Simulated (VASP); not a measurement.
## CaF2 (Fluorite): kohn-Sham gap at PBE against volume ratio, fitted and tested on a withheld row

System: CaF2 (Fluorite), 1 Ca and 2 F in the cell, space group Fm-3m. From the study “G0W0 gap of CaF2 (Fluorite) against strain”.

Method: GW series: G0W0 on PBE; plane waves and PAW (VASP 6.6.1). A straight line through gap against the logarithm of the volume has a slope of -5.72 eV for G0W0 and -6.00 eV for PBE, which is 5 % steeper; it misses the G0W0 points by up to 5 meV. A parabola through the other points puts the gap at ratio 1.03 at 10.232 eV, against 10.233 eV computed; left out in turn, the inner points are missed by up to 8 meV.

Computed values, one withheld:

```tsv
volume ratio	Kohn-Sham gap at PBE (eV)
0.94	7.6747
0.97	7.4788
1	7.2967
1.03	?
1.06	6.9532
```

Fit the rows given and predict the kohn-Sham gap at PBE at volume ratio = 1.03.

**Law.** While the same band edges bound the gap, it moves smoothly with the deformation; a parabola in u = ln(V/1) holds the slope and its change. In symbols, E_g = c0 + c1 u + c2 u², with kohn-Sham gap at PBE in eV.

**Fit.** Least squares on 4 rows gives c0 = 7.2957, c1 = -5.99258 and c2 = 2.02146.

```tsv
volume ratio	u	computed	fit	computed − fit
0.94	-0.061875	7.6747	7.67423	0.00047
0.97	-0.030459	7.4788	7.48010	-0.00130
1	0	7.2967	7.29570	0.00100
1.06	0.058269	6.9532	6.95338	-0.00018
```

The slope at u = 0 is -5.99 eV per unit of ln V, the volume deformation potential of the gap.

**Prediction.** At volume ratio = 1.03, u = 0.029559, so the law predicts 7.12033 eV. The computed value is 7.1195 eV, 0.00083 below the prediction (under 0.1 % of it). The row lies between fitted rows, so this is an interpolation.

Measured cost of this study's runs, whether or not they are used above (VASP, PBE, CaF2, 3 atoms, cutoff 520 eV), all on 8 MPI ranks of Intel Xeon 6975P-C (Granite Rapids), shared host:

| run | k-mesh | bands | screening cutoff | runs | wall time |
| --- | --- | --- | --- | --- | --- |
| relaxation of atoms | 7×7×7 | – | – | 1 | 2.6 s |
| SCF and bands | 6×6×6 | – | – | 1 | 6.6 s |
| empty bands | 6×6×6 | – | – | 5 | 5.2 to 7 s each |
| G0W0 | 6×6×6 | 176 | 150 eV | 5 | 88 s to 2.5 min each |
| SCF | 6×6×6 | – | – | 4 | 2.2 to 2.6 s each |

Each time is that of one step. Some steps read the files of earlier runs, which need not all be listed here.

[Lines on the potential files, build, host, timing and source positions are cut from VASP's logs without a mark.]

[Logs are printed without paths, hosts, clocks, repeated set-up lines and the standing remarks that a program may print on its own settings, such as how far it seeks lower states.]

[Hosts, paths, dates, database ids (printed as entryN), source tags and the programs' standing remarks are cut or masked in the printed files.]

[Pressures printed for these runs are not shown converged in the cutoff: they can be off by several GPa and have the wrong sign.]

[In band tables of VASP the shares of atoms and orbitals are scaled to a sum of 1 inside the atoms' spheres.]
